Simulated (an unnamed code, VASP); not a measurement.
**Cross-check of W (Tungsten) between VASP and the unnamed code**

One calculation is typed for both programs; each brings its own data sets and cutoff. How far apart do they land? The cell is a member of a volume series, scaled by 0.98 from a relaxed one, so a pressure remains.

Calculated with the unnamed code; plane waves, with VASP 6.6.1 beside it; single point at LDA and band structure at LDA, spin-orbit coupling.

## (1) The structure

The structure is cubic, space group Im-3m (No. 229). Conventional cell: a = 3.109 Å, b = 3.109 Å, c = 3.109 Å, α = 90.00°, β = 90.00°, γ = 90.00°. W has 8 W at 2.69 Å nearest.

As a file:

```xyz
1
Lattice="-1.5546 1.5546 1.5546 1.5546 -1.5546 1.5546 1.5546 1.5546 -1.5546" Properties=species:S:1:pos:R:3 pbc="T T T"
W     0.0000    0.0000    0.0000
```

## (2) VASP: single point, LDA, volume scaled by 0.98

With cell and atoms fixed, the geometry can't cause a difference; cores, projectors, grids and the points listed under the comparison can.

Lines of VASP's logs that name or quote its potential files are left out.

Input file INCAR:

```
SYSTEM = W
PREC = Accurate
ENCUT = 400
EDIFF = 1E-06
NELM = 100
ISMEAR = 1
SIGMA = 0.2
LREAL = .FALSE.
ALGO = Normal
GGA = CA
NBANDS = 9
LORBIT = 11
LWAVE = .FALSE.
LCHARG = .FALSE.
KPAR = 2
ISIF = 2
```

Input file POSCAR:

```
W
1.0
   -1.5546325319      1.5546325319      1.5546325319
    1.5546325319     -1.5546325319      1.5546325319
    1.5546325319      1.5546325319     -1.5546325319
W
1
Direct
    0.0000000000      0.0000000000      0.0000000000
```

Input file KPOINTS:

```
Automatic mesh
0
Gamma
10 10 10
0 0 0
```

PAW data sets: W (LDA family, release 64).

Run with:

```bash
mpirun -np 2 vasp_std
```

Numbers of over 12 decimals in the logs are rounded to 6 here.

Log:

```text
[banner, memory and clock lines left out]
running    2 mpi-ranks, on    1 nodes
 distrk:  each k-point on    1 cores,    2 groups
 distr:  one band on    1 cores,    1 groups

 POSCAR found type information on POSCAR W
 POSCAR found :  1 types and       1 ions
 LDA part: xc-table for (Slater(with rela. corr.)+CA(PZ))
 , standard interpolation
 POSCAR, INCAR and KPOINTS ok, starting setup
 FFT: planning ... GRIDC
 FFT: planning ... GRID_SOFT
 FFT: planning ... GRID
 WAVECAR not read
 entering main loop
       N       E                     dE             d eps       ncg     rms          rms(c)
DAV:   1     0.128625689137E+01    0.12863E+01   -0.24451E+03   870   0.446E+02
DAV:   2    -0.146120240991E+02   -0.15898E+02   -0.15168E+02  1032   0.110E+02
DAV:   3    -0.148804538848E+02   -0.26843E+00   -0.26580E+00  1005   0.114E+01
DAV:   4    -0.148808228521E+02   -0.36897E-03   -0.36896E-03   983   0.459E-01
DAV:   5    -0.148808233301E+02   -0.47795E-06   -0.47765E-06   977   0.150E-02    0.221E+01
DAV:   6    -0.143899130996E+02    0.49091E+00   -0.33298E-01   915   0.370E+00    0.108E+01
DAV:   7    -0.141924275724E+02    0.19749E+00   -0.38856E-01   923   0.384E+00    0.268E-01
DAV:   8    -0.141898202892E+02    0.26073E-02   -0.26223E-03   905   0.406E-01    0.101E-01
DAV:   9    -0.141894465673E+02    0.37372E-03   -0.19684E-04   971   0.618E-02    0.274E-02
DAV:  10    -0.141894482354E+02   -0.16680E-05   -0.13435E-05   958   0.257E-02    0.190E-02
DAV:  11    -0.141894484367E+02   -0.20131E-06   -0.39508E-07   483   0.628E-03
   1 F= -.14189448E+02 E0= -.14189796E+02  d E =0.104246E-02
```

OUTCAR, selected parts (step 2):

```text
ion  position               nearest neighbor table
   1  0.000  0.000  0.000-

  LATTYP: Found a body centered cubic cell.
 ALAT       =     3.1092650638

 Subroutine GETGRP returns: Found 48 space group operations
 (whereof 48 operations were pure point group operations)

The static configuration has the point symmetry O_h .

 Found     47 irreducible k-points:

   k-points           NKPTS =     47   k-points in BZ     NKDIM =     47   number of bands    NBANDS=      9

   dimension x,y,z NGX =    18 NGY =   18 NGZ =   18
   dimension x,y,z NGXF=    36 NGYF=   36 NGZF=   36

   ENCUT  =  400.0 eV  29.40 Ry    5.42 a.u.   4.39  4.39  4.39*2*pi/ulx,y,z

   NELECT =       6.0000    total number of electrons

 k-points in reciprocal lattice and weights: Automatic mesh
   0.00000000  0.00000000  0.00000000       0.001
   0.10000000  0.00000000  0.00000000       0.012
   0.20000000  0.00000000  0.00000000       0.012
   0.30000000  0.00000000  0.00000000       0.012
   0.40000000  0.00000000  0.00000000       0.012
   0.50000000  0.00000000  0.00000000       0.006
   0.10000000  0.10000000  0.00000000       0.024
   0.20000000  0.10000000  0.00000000       0.048
   0.30000000  0.10000000 -0.00000000       0.048
[...]
0.50000000  0.50000000  0.40000000       0.012
   0.50000000  0.50000000  0.50000000       0.001

 average (electrostatic) potential at core
       1 -37.4767

 E-fermi :   8.5297

 k-point     1 :       0.0000    0.0000    0.0000
  band No.  band energies     occupation
      1      -1.4038      2.00000
      2       7.0377      2.00000
      3       7.0377      2.00000
      4       7.0377      2.00000
      5      10.7152     -0.00000
      6      10.7152     -0.00000
      7      23.8714      0.00000
      8      23.8714      0.00000
      9      23.8714      0.00000

 k-point     2 :       0.1000    0.0000    0.0000
  band No.  band energies     occupation
      1      -0.9089      2.00000
      2       6.7362      2.00000
      3       6.9569      2.00000
      4       7.5414      2.00000
      5      10.2887     -0.00000
      6      10.7259     -0.00000
      7      24.2810      0.00000
      8      24.7339      0.00000
      9      25.0682      0.00000

 k-point     3 :       0.2000    0.0000    0.0000
  band No.  band energies     occupation
      1       0.3677      2.00000
      2       6.0303      2.00000
      3       6.5866      2.00000
      4       8.9973     -0.00464
      5       9.9507     -0.00000
      6      10.8219     -0.00000
      7      24.6394      0.00000
      8      26.6770      0.00000
    ...

  Total        0.7004843      0.7004843      0.7004843     -0.0000000     -0.0000000      0.0000000
  in kB       74.6733700     74.6733700     74.6733700     -0.0000000     -0.0000000      0.0000000
  external PRESSURE =      74.6733700 kB  Pullay stress =       0.0000000 kB

  energy-cutoff  :      400.00
  volume of cell :       15.03
      direct lattice vectors                 reciprocal lattice vectors
    -1.554632532  1.554632532  1.554632532     0.000000000  0.321619411  0.321619411
     1.554632532 -1.554632532  1.554632532     0.321619411  0.000000000  0.321619411
     1.554632532  1.554632532 -1.554632532     0.321619411  0.321619411  0.000000000

 POSITION                                       TOTAL-FORCE (eV/Angst)
 -----------------------------------------------------------------------------------
      0.00000      0.00000      0.00000        -0.000000      0.000000      0.000000
 -----------------------------------------------------------------------------------
    total drift:                                0.000000      0.000000      0.000000

  FREE ENERGIE OF THE ION-ELECTRON SYSTEM (eV)
  ---------------------------------------------------
  free  energy   TOTEN  =       -14.1894484367 eV

  energy  without entropy=      -14.1904908931  energy(sigma->0) =      -14.18979592

 total charge
# of ion       s       p       d       tot
------------------------------------------
    1        0.705   0.772   4.277   5.754

[... 3 further parts left out ...]
```

The data set W keeps the semicore shell frozen, which is cheaper and a little less accurate.

## (3) the unnamed code: single point, LDA, volume scaled by 0.98

The unnamed code runs on its default PAW (the set named soft_2) files.

The same cell, functional (in two slightly different forms), mesh and smearing now go to the unnamed code, which takes its cutoff from its data sets.

Input file input.yaml:

```yaml
crystal:
  lattice:
    - [-1.5546325319, 1.5546325319, 1.5546325319]
    - [1.5546325319, -1.5546325319, 1.5546325319]
    - [1.5546325319, 1.5546325319, -1.5546325319]
  atoms:
    - { symbol: W, position: [0.0, 0.0, 0.0] }
hamiltonian:
  xc: lda
  pseudopotentials: { kind: paw }
kpoints:
  mp_grid: { grid: [10, 10, 10] }
scf:
  occupations: { method: methfessel_paxton, width: 0.2 }
  n_extra_bands: 4
output:
  forces: true
  stress: true
  eigenvalues: true
```

Run with:

```bash
dft run input.yaml --threads 2 --pin off --max-ram 4608MiB --backend cpu --events-out ev --progress --plain --runs-dir out
```

Log:

```text
scf.n_extra_bands = 4 over 7 filled bands (N_el = 14.0): the run solves 11 bands
Engine: dft, aarch64-unknown-linux-gnu
Pseudopotentials: kind: paw
Pseudopotential: W, paw, valence charge 14, recommended cutoff 420 eV (normal), W.paw
Functional definition: SPW92
  exchange = slater_x
  correlation = pw_c
Crystal: 1 atoms, lattice volume = 15.029 Å³
Basis set: ecut = 420 eV, 321 PW (Γ)
Bands: 11, of which v1, the nominal top of the filled ones, is band 7 counted from 1 (6 counted from 0)
Symmetry: 48 space group operations
Space group: Im-3m (ITA 229), of the structure as read, at distance tolerance 2.5e-5 Å
k-points: 47 of 1000
Non-local potential: W, projectors of the file, l = 0: 3, l = 1: 2, l = 2: 2, l = 3: 1
PAW form: soft (Blöchl's): semilocal exchange-correlation on the pseudo side does not see the compensation charge
PAW frozen core: W, regenerated for the run's functional, and the local potential with it (the file was generated under x = pbe(κ = 0.804, μ = 0.219515), c = pbe(β = 0.066725))
PAW one-centre angular grid: W, 590 points (default); XC on 64 Gauss nodes
Initial density: superposition of atomic densities (neutral atoms: chi_scale 0, normalization atom), corrected by the library's trained network
Initial wavefunctions: pseudopotential atomic-orbital guess
Functional: x = slater, c = lda
SCF iter   1: F=—  HF=-10129.825744 eV  |F-HF|=—  |Δ(HF+E_count)|=         —  Δρ=5.12e-3  dr2=1.37e-3  ethr=1.77e-3  ⟨swp⟩=5.0  Hψ=2745  notcnv=0
preconditioner: auto → none  [insulator: Δε(μ)=0.152 eV  Ē_g=9.523 eV  σ=0.200 eV  W_gap=0.59  n_scr=0 (ndim 8)  ℏωp=23.5 eV  f_vac=0.000  D(μ)=0.47/eV (n_scr^D=0)  ε∞_Penn≈7.1]
SCF iter   2: F=—  HF=-10129.825125 eV  |F-HF|=—  |Δ(HF+E_count)|=   6.19e-4  S|Δr|=    0.00e0  Δρ=2.44e-3  dr2=2.54e-4  ethr=9.82e-6  ⟨swp⟩=1.7  Hψ=949  notcnv=0
SCF iter   3: F=—  HF=-10129.825127 eV  |F-HF|=—  |Δ(HF+E_count)|=   1.73e-6  S|Δr|=    0.00e0  Δρ=2.40e-4  dr2=2.46e-6  ethr=1.82e-6  ⟨swp⟩=1.9  Hψ=734  notcnv=0
SCF iter   4: F=—  HF=-10129.825127 eV  |F-HF|=—  |Δ(HF+E_count)|=   1.07e-7  S|Δr|=    0.00e0  Δρ=4.16e-5  dr2=2.43e-7  ethr=1.76e-8  ⟨swp⟩=2.0  Hψ=772  notcnv=0
SCF iter   5: F=-10129.825126 eV  HF=-10129.825126 eV  |F-HF|=3.71e-9  |Δ(HF+E_count)|=   1.17e-7  S|Δr|=    0.00e0  Δρ=6.67e-6  dr2=4.58e-9  ethr=7.14e-10  ⟨swp⟩=5.7  Hψ=2495  notcnv=0
SCF 1 converged in 5 iterations: F = -10129.825126 eV  dr2 = 4.58e-9
  greatest PAW one-centre occupation: 1.000 electrons in one spin orbital (limit 2), on the W atom at site 0 (counted from 0), in its partial waves of l = 0
SCF converged after 5 iterations
Stability not checked: this state was not tested for a lower state beside it, because cold or Methfessel-Paxton smearing, or corrected tetrahedra, fill the levels in a way that the test cannot read (fill_not_monotonic; see scf.lower_state_search)
Free energy (F): -10129.825126 eV
Harris-Foulkes:  -10129.825126 eV  (|F-HF|=3.71e-9)
Internal energy: -10129.826407 eV  (E = F + TS)
E sigma→0 (E₀):  -10129.825446 eV
Entropy (-TS):   0.001280 eV (1.280 meV/atom)
Fermi energy:    23.748138 eV
--- Per-component energies (eV) ---
  E_band       = -67.577617
  E_kinetic    = 453.381320
  E_local      = -567.743136  (includes V_loc(G=0)·N_el)
  E_nonlocal   = 6.356120
  E_hartree    = 205.573970
  E_xc         = -266.149605
  E_vxc        = -240.347497  (∫ρ·V_xc dr)
  E_paw        = -8309.832443  (= ΣΔE_a)
  E_vpaw       = -130.374127  (= ΣTr[D̂ρ^β])
  E_aug_tail   = -0.000064  (compensation charges beyond the density's cutoff)
  E_ewald      = -1651.695722
  E_core_change = 0.283153  (= ΣΔE_core)
  E_smearing   = 0.001280  (= −TS)
  E_closure    = -0.000000  (closes the sum)
  Σ components = -10129.825126   (vs F -10129.825126, Δ=0.00e0)
--- Forces (eV/Å), atoms counted from 1 ---
  atom   1  W      0.00000000    -0.00000000    -0.00000000
  max |Σ_I F_I| component: 2.63e-30 eV/Å
--- Stress (GPa, compression-positive) ---
        9.656911      -0.000000       0.000000
       -0.000000       9.656911      -0.000000
       -0.000000      -0.000000       9.656911
  P = ⅓ Tr σ = 9.6569 GPa (96.569 kbar)
--- Band table (eV; the first three rows and the last of 47) ---
  k-point 0: bands = [... 3 lower, -13.9087, 13.7765, 22.2737, 22.2737, 22.2737, 25.9481, 25.9481, 38.3862]
  k-point 1: bands = [... 3 lower, -13.9097, 14.2856, 21.9711, 22.1912, 22.7759, 25.5149, 25.9567, 38.7996]
  k-point 2: bands = [... 3 lower, -13.9124, 15.5848, 21.2639, 21.8166, 24.2261, 25.1777, 26.0493, 39.2309]
  k-point 46: bands = [... 3 lower, -14.9785, 17.3679, 17.3679, 29.1600, 29.1600, 29.1600, 32.4200, 32.4200]
```

Elapsed: 0.73 s, on 2 threads of Arm Neoverse N1, shared host; peak memory 0.25 GiB.

The run ends at a pressure of 9.66 GPa.

## (4) Side by side

Known differences besides the potentials themselves: the two LDA forms differ slightly; the data sets hold 14 valence electrons in the unnamed code (default PAW (the set named soft_2) files) and 6 in VASP; the cutoff is 420 eV in the unnamed code and 400 eV in VASP; VASP's log shows a relativistic correction to its local exchange, the unnamed code's none. Total energies have different zeros and are not compared.

Both answers:

```csv
quantity,unnamed code,VASP,difference
pressure (GPa),9.66,7.47,+2.19
```

## (5) What the set-up changes

Further runs change the set-up of one program: the unnamed code's method, potentials or start, or VASP's data sets, cutoff or form of LDA. The table gives the unnamed code less VASP for each quantity, since a change that brings one quantity closer may part another.

```csv
run,pressure (GPa)
as above,2.2
cores kept as stored,2.2
The unnamed code's larger PAW set (cutoff 880 eV),2.3
norm-conserving potentials (cutoff 952 eV),1.2
```

Wall times of the further runs, in the table's order: the unnamed code 0.66 s, the unnamed code 2.1 s and the unnamed code 1.2 s, on 2 threads of Arm Neoverse N1, shared host.

(Part 1 of 2 ends here.)

[Lines on the potential files, build, host, timing and source positions are cut from VASP's logs without a mark.]

[Logs are printed without paths, hosts, clocks, repeated set-up lines and the standing remarks that a program may print on its own settings, such as how far it seeks lower states.]

[Hosts, paths, dates, database ids (printed as entryN), source tags and the programs' standing remarks are cut or masked in the printed files.]
